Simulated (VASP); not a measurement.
A run of VASP 6.6.1:

INCAR

```
ALGO     = Normal         # electronic algorithm
EDIFF    = 1E-7           # SCF threshold, eV
ENCUT    = 280            # plane-wave cutoff, eV
GGA      = CA             # functional
IBRION   = 0              # ionic algorithm
ISMEAR   = 0              # smearing method
ISYM     = 0            
KPAR     = 2            
LASPH    = True           # aspherical terms in the spheres
LCHARG   = False          # write CHGCAR
LREAL    = False          # projectors in reciprocal space
LWAVE    = False          # write WAVECAR
NELMIN   = 4            
NSW      = 9              # ionic steps
POTIM    = 1              # step
PREC     = Accurate       # precision mode
SIGMA    = 0.03           # smearing width, eV
SMASS    = -2
```

The input KPOINTS:

```
Automatic mesh
0
Gamma
  6 6 6
  0 0 0
```

Contents of POSCAR:

```
KBr
1.0
    0.0000000000      3.3000000000      3.3000000000
    3.3000000000      0.0000000000      3.3000000000
    3.3000000000      3.3000000000      0.0000000000
Br K
1 1
Direct
    0.4977007407      0.4977007407      0.4977007407
    0.0046989258      0.0046989258      0.0046989258

    0.0037937778   0.0037937778   0.0037937778
   -0.0077532276  -0.0077532276  -0.0077532276
```

Potentials or basis: VASP PAW LDA potentials, release 64 (Br, K_pv).

The run is started by

```console
$ cat potpaw_LDA.64/Br/POTCAR potpaw_LDA.64/K_pv/POTCAR > POTCAR
$ mpirun -np 2 vasp_std > vasp.out
```

Hardware: 2 MPI ranks on Intel(R) Xeon(R) Platinum 8259CL CPU @ 2.50GHz (Skylake/Cascade Lake), with other jobs on the host.

**Question.** Estimate the wall time of this run.

**Answer.** Wall time 56 s on 2 MPI ranks on Intel(R) Xeon(R) Platinum 8259CL CPU @ 2.50GHz (Skylake/Cascade Lake), on a shared host, peak memory 0.2 GiB a rank. Counts: scf iterations 47, k points 112, ion steps 9.
